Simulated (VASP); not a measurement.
# CsLiZnS2 (I-4m2) in VASP: single point with r2SCAN+U

Aim: the single point of CsLiZnS2 with r2SCAN+U.

Program: VASP 6.6.1. These are calculated values, not measurements. Logs are shortened: lines on timing, memory, paths and dates and some standing lists are left out, and cuts for length are marked.

## 1. The cell of the first run

It takes space group I-4m2 (No. 119, tetragonal). The conventional cell has a = 4.085 Å, b = 4.085 Å, c = 14.285 Å, α = 90.00°, β = 90.00°, γ = 90.00°. Cs (site symmetry -4m2) has 10 S at 3.67 to 4.88 Å and 4 Cs at 4.09 Å and 4 Li at 4.11 Å and 4 Zn at 4.11 Å within 4.9 Å. Li (site symmetry -4m2) has 4 S at 2.43 Å and 4 Zn at 2.89 Å within 3.2 Å. Within 3.2 Å of Zn (site symmetry -4m2) lie 4 S at 2.43 Å and 4 Li at 2.89 Å. Within 3.2 Å of S (site symmetry 2mm) lie 2 Zn at 2.43 Å and 2 Li at 2.43 Å.

## 2. Single point, r2SCAN+U

POSCAR

```
CsLiZnS2
1.0
   -2.0426790000      2.0426790000      7.1427180000
    2.0426790000     -2.0426790000      7.1427180000
    2.0426790000      2.0426790000     -7.1427180000
Cs Li Zn S
1 1 1 2
Direct
    0.0000000000      0.0000000000      0.0000000000
    0.2500000000      0.7500000000      0.5000000000
    0.7500000000      0.2500000000      0.5000000000
    0.6582049998      0.6582049998      0.0000000000
    0.3417950002      0.3417950002      0.0000000000
```

INCAR.step1

```
SYSTEM = CsLiZnS2
  PREC = Accurate
  ENCUT = 520
  ISMEAR = 0
  SIGMA = 0.01
  LREAL = .False.
  LASPH = .True.
  NELM = 150
  LDAU = .True.
  LDAUTYPE = 2
  LDAUL = -1 -1 2 -1
  LDAUU = 0 0 6 0
  LDAUJ = 0 0 0 0
  NBANDS = 26
  GGA = PE
  ALGO = Normal
  EDIFF = 1E-4
  LWAVE = .True.
  LCHARG = .False.
```

INCAR.step2

```
SYSTEM = CsLiZnS2
  PREC = Accurate
  ENCUT = 520
  EDIFF = 1E-6
  ISMEAR = 0
  SIGMA = 0.01
  LREAL = .False.
  LASPH = .True.
  NELM = 150
  ALGO = Normal
  ISIF = 2
  LWAVE = .False.
  LCHARG = .True.
  LDAU = .True.
  LDAUTYPE = 2
  LDAUL = -1 -1 2 -1
  LDAUU = 0 0 6 0
  LDAUJ = 0 0 0 0
  LDAUPRINT = 1
  METAGGA = R2SCAN
  LMIXTAU = .True.
  LELF = .True.
  LVHAR = .True.
  NBANDS = 26
  ISTART = 1
```

KPOINTS

```
regular mesh
0
Gamma
  6 6 6
  0 0 0
```

Potentials or basis: VASP PAW PBE potentials, release 64 (Cs_sv, Li_sv, Zn, S).

Started as:

```sh
cat potpaw_PBE.64/Cs_sv/POTCAR potpaw_PBE.64/Li_sv/POTCAR potpaw_PBE.64/Zn/POTCAR potpaw_PBE.64/S/POTCAR > POTCAR
cp INCAR.step1 INCAR
mpirun -np 1 vasp_std > vasp.out
cp INCAR.step2 INCAR
mpirun -np 1 vasp_std > vasp.out
```

OUTCAR:

```text
SYSTEM = CsLiZnS2
   PREC = Accurate
   ENCUT = 520
   EDIFF = 1E-6
   ISMEAR = 0
   LREAL = .False.
   LASPH = .True.
   NELM = 150
   ISIF = 2
   METAGGA = R2SCAN
   ISTART = 1

 ion  position               nearest neighbor table
   1  0.000  0.000  0.000-
   2  0.250  0.750  0.500-   5 2.43   4 2.43   5 2.43   4 2.43
   3  0.750  0.250  0.500-   5 2.43   4 2.43   5 2.43   4 2.43
   4  0.658  0.658  0.000-   2 2.43   3 2.43   2 2.43   3 2.43
   5  0.342  0.342  0.000-   2 2.43   3 2.43   2 2.43   3 2.43

  LATTYP: Found a body centered tetragonal cell.
 ALAT       =     4.0853580000
 C/A-ratio  =     3.4967403102

  Lattice vectors:

 A1 = (  -2.0426790000,   2.0426790000,   7.1427180000)
 A2 = (   2.0426790000,  -2.0426790000,   7.1427180000)
 A3 = (   2.0426790000,   2.0426790000,  -7.1427180000)

Analysis of symmetry for initial positions (statically):
=====================================================================
 Subroutine PRICEL returns:
 Original cell was already a primitive cell.

 Routine SETGRP: Setting up the symmetry group for a
 body centered tetragonal supercell.

 Subroutine GETGRP returns: Found  8 space group operations
 (whereof  8 operations were pure point group operations)
 out of a pool of 16 trial point group operations.

The static configuration has the point symmetry D_2d.

Analysis of symmetry for dynamics (positions and initial velocities):
=====================================================================
 Subroutine PRICEL returns:
 Original cell was already a primitive cell.

 Routine SETGRP: Setting up the symmetry group for a
 body centered tetragonal supercell.

 Subroutine GETGRP returns: Found  8 space group operations
 (whereof  8 operations were pure point group operations)
 out of a pool of 16 trial point group operations.

The dynamic configuration has the point symmetry D_2d.

[... 152 lines left out ...]

  0.9884 -0.0000 -0.0000 -0.0000  0.0000
 -0.0000  0.9955  0.0000 -0.0000  0.0000
 -0.0000  0.0000  0.9860 -0.0000 -0.0000
 -0.0000 -0.0000 -0.0000  0.9955  0.0000
  0.0000  0.0000 -0.0000  0.0000  0.9994

spin component  2

  0.9884 -0.0000 -0.0000 -0.0000  0.0000
 -0.0000  0.9955  0.0000 -0.0000  0.0000
 -0.0000  0.0000  0.9860 -0.0000 -0.0000
 -0.0000 -0.0000 -0.0000  0.9955  0.0000
  0.0000  0.0000 -0.0000  0.0000  0.9994

 occupancies and eigenvectors

  o =  0.9860  v =  0.0000  0.0000  1.0000  0.0000  0.0000  0.0000  0.0000  0.0000  0.0000  0.0000      0.0000  0.0000  0.0000  0.0000  0.0000  0.0000  0.0000  0.0000  0.0000  0.0000
  o =  0.9860  v =  0.0000  0.0000  0.0000  0.0000  0.0000  0.0000  0.0000  1.0000  0.0000  0.0000      0.0000  0.0000  0.0000  0.0000  0.0000  0.0000  0.0000  0.0000  0.0000  0.0000
  o =  0.9884  v =  1.0000  0.0000  0.0000  0.0000  0.0000  0.0000  0.0000  0.0000  0.0000  0.0000      0.0000  0.0000  0.0000  0.0000  0.0000  0.0000  0.0000  0.0000  0.0000  0.0000
  o =  0.9884  v =  0.0000  0.0000  0.0000  0.0000  0.0000  1.0000  0.0000  0.0000  0.0000  0.0000      0.0000  0.0000  0.0000  0.0000  0.0000  0.0000  0.0000  0.0000  0.0000  0.0000
  o =  0.9955  v =  0.0000  0.0000  0.0000  0.0000  0.0000  0.0000 -0.8883  0.0000 -0.4592  0.0000      0.0000  0.0000  0.0000  0.0000  0.0000  0.0000  0.0000  0.0000  0.0000  0.0000
  o =  0.9955  v =  0.0000 -0.8883  0.0000 -0.4592  0.0000  0.0000  0.0000  0.0000  0.0000  0.0000      0.0000  0.0000  0.0000  0.0000  0.0000  0.0000  0.0000  0.0000  0.0000  0.0000
  o =  0.9955  v =  0.0000 -0.4592  0.0000  0.8883  0.0000  0.0000  0.0000  0.0000  0.0000  0.0000      0.0000  0.0000  0.0000  0.0000  0.0000  0.0000  0.0000  0.0000  0.0000  0.0000
  o =  0.9955  v =  0.0000  0.0000  0.0000  0.0000  0.0000  0.0000 -0.4592  0.0000  0.8883  0.0000      0.0000  0.0000  0.0000  0.0000  0.0000  0.0000  0.0000  0.0000  0.0000  0.0000
  o =  0.9994  v =  0.0000  0.0000  0.0000  0.0000  0.0000  0.0000  0.0000 -0.0000 -0.0000  1.0000      0.0000  0.0000  0.0000  0.0000  0.0000  0.0000  0.0000  0.0000  0.0000  0.0000
  o =  0.9994  v =  0.0000  0.0000 -0.0000 -0.0000  1.0000  0.0000  0.0000  0.0000  0.0000  0.0000      0.0000  0.0000  0.0000  0.0000  0.0000  0.0000  0.0000  0.0000  0.0000  0.0000

 number of electron      35.9999997 magnetization

 Free energy of the ion-electron system (eV)
  ---------------------------------------------------
  ext. energy  EPLUGINS =         0.00000000
  ---------------------------------------------------
  free energy    TOTEN  =       -58.65732973 eV

  energy without entropy =      -58.65732973  energy(sigma->0) =      -58.65732973

 E-fermi :   1.2061     XC(G=0):  -9.2962

 val. band max:        1.1277853758   @ k =   0.0000   0.0000   0.0000
 cond. band min:       4.3500273241   @ k =   0.0000   0.0000   0.0000
 fundamental gap:      3.2222419482
 Fermi energy:         1.2060655005

 k-point     1 :       0.0000    0.0000    0.0000
  band No.  band energies     occupation
      1     -44.2638      2.00000
      2     -20.1426      2.00000
      3     -10.7710      2.00000
      4     -10.2998      2.00000
      5      -7.1395      2.00000
      6      -7.1395      2.00000
[... 685 lines left out ...]
     25       8.9363      0.00000
     26       9.5333      0.00000

 [... further k-points ...]

------------------------ aborting loop because EDIFF is reached ----------------------------------------

  FORCE on cell =-STRESS in cart. coord.  units (eV):
  Direction    XX          YY          ZZ          XY          YZ          ZX
  --------------------------------------------------------------------------------------
  -------------------------------------------------------------------------------------
  Total       -1.4717807     -1.4717807     -1.3308555      0.0000000      0.0000000      0.0000000
  in kB      -19.7801669    -19.7801669    -17.8861857      0.0000000      0.0000000      0.0000000
  external PRESSURE =     -19.1488399 kB  Pullay stress =       0.0000000 kB

 VOLUME and BASIS-vectors are now :
 -----------------------------------------------------------------------------
  energy-cutoff  :      520.00
  volume of cell :      119.21
      direct lattice vectors                 reciprocal lattice vectors
    -2.042679000  2.042679000  7.142718000     0.000000000  0.244776590  0.070001364
     2.042679000 -2.042679000  7.142718000     0.244776590  0.000000000  0.070001364
     2.042679000  2.042679000 -7.142718000     0.244776590  0.244776590  0.000000000

 POSITION                                       TOTAL-FORCE (eV/Angst)
 -----------------------------------------------------------------------------------
      0.00000      0.00000      0.00000         0.000000     -0.000000     -0.000000
      2.04268     -0.00000      3.57136         0.000000     -0.000000     -0.000000
     -0.00000      2.04268      3.57136         0.000000     -0.000000      0.000000
      0.00000      0.00000      9.40275        -0.000000      0.000000      0.375820
      0.00000      0.00000      4.88269        -0.000000      0.000000     -0.375820
 -----------------------------------------------------------------------------------
    total drift:                                0.000006     -0.000006      0.000000

  FREE ENERGIE OF THE ION-ELECTRON SYSTEM (eV)
  ---------------------------------------------------
  free  energy   TOTEN  =       -58.6573297335 eV

  energy  without entropy=      -58.6573297335  energy(sigma->0) =      -58.65732973
```

OUTCAR.step1:

```text
SYSTEM = CsLiZnS2
   PREC = Accurate
   ENCUT = 520
   ISMEAR = 0
   LREAL = .False.
   LASPH = .True.
   NELM = 150
[... 933 lines left out ...]
     -0.00000      2.04268      3.57136         0.000000      0.000000      0.000000
      0.00000      0.00000      9.40275         0.000000      0.000000      0.215657
      0.00000      0.00000      4.88269        -0.000000     -0.000000     -0.215657
 -----------------------------------------------------------------------------------
    total drift:                               -0.000001      0.000001      0.000000

  FREE ENERGIE OF THE ION-ELECTRON SYSTEM (eV)
  ---------------------------------------------------
  free  energy   TOTEN  =       -17.4250729575 eV

  energy  without entropy=      -17.4250729575  energy(sigma->0) =      -17.42507296
```

Run time: 32 min. Hardware: 1 thread of Intel Xeon Platinum 8259CL at 2.50GHz (Skylake/Cascade Lake), shared host; peak memory 0.6 GiB.

What came out:

```
Free energy            : -58.6573 eV
Largest force          : 0.376 eV/Å
Band gap on the k mesh : 3.22 eV
```

Forces on the atoms (eV/Å):
```
Cs   0.000  0.000  0.000
Li   0.000  0.000  0.000
Zn   0.000  0.000  0.000
S    0.000  0.000  0.376
S    0.000  0.000 -0.376
```

Eigenvalues of the final occupation matrices:
| site | spin | trace | eigenvalues |
| --- | --- | --- | --- |
| site 3 d | 1 | 4.96 | 0.99 0.99 1.00 1.00 1.00 |
| site 3 d | 2 | 4.96 | 0.99 0.99 1.00 1.00 1.00 |

Caveat: the cutoff is under 1.25 times the usual one of these potentials, so pressure, stress and relaxed cells hold a basis-set (Pulay) error; the PAW data sets were made with another functional, which shifts forces and pressure a little; spin-orbit coupling is left out, which moves the levels of the heavy elements. A k mesh can miss the band edges.
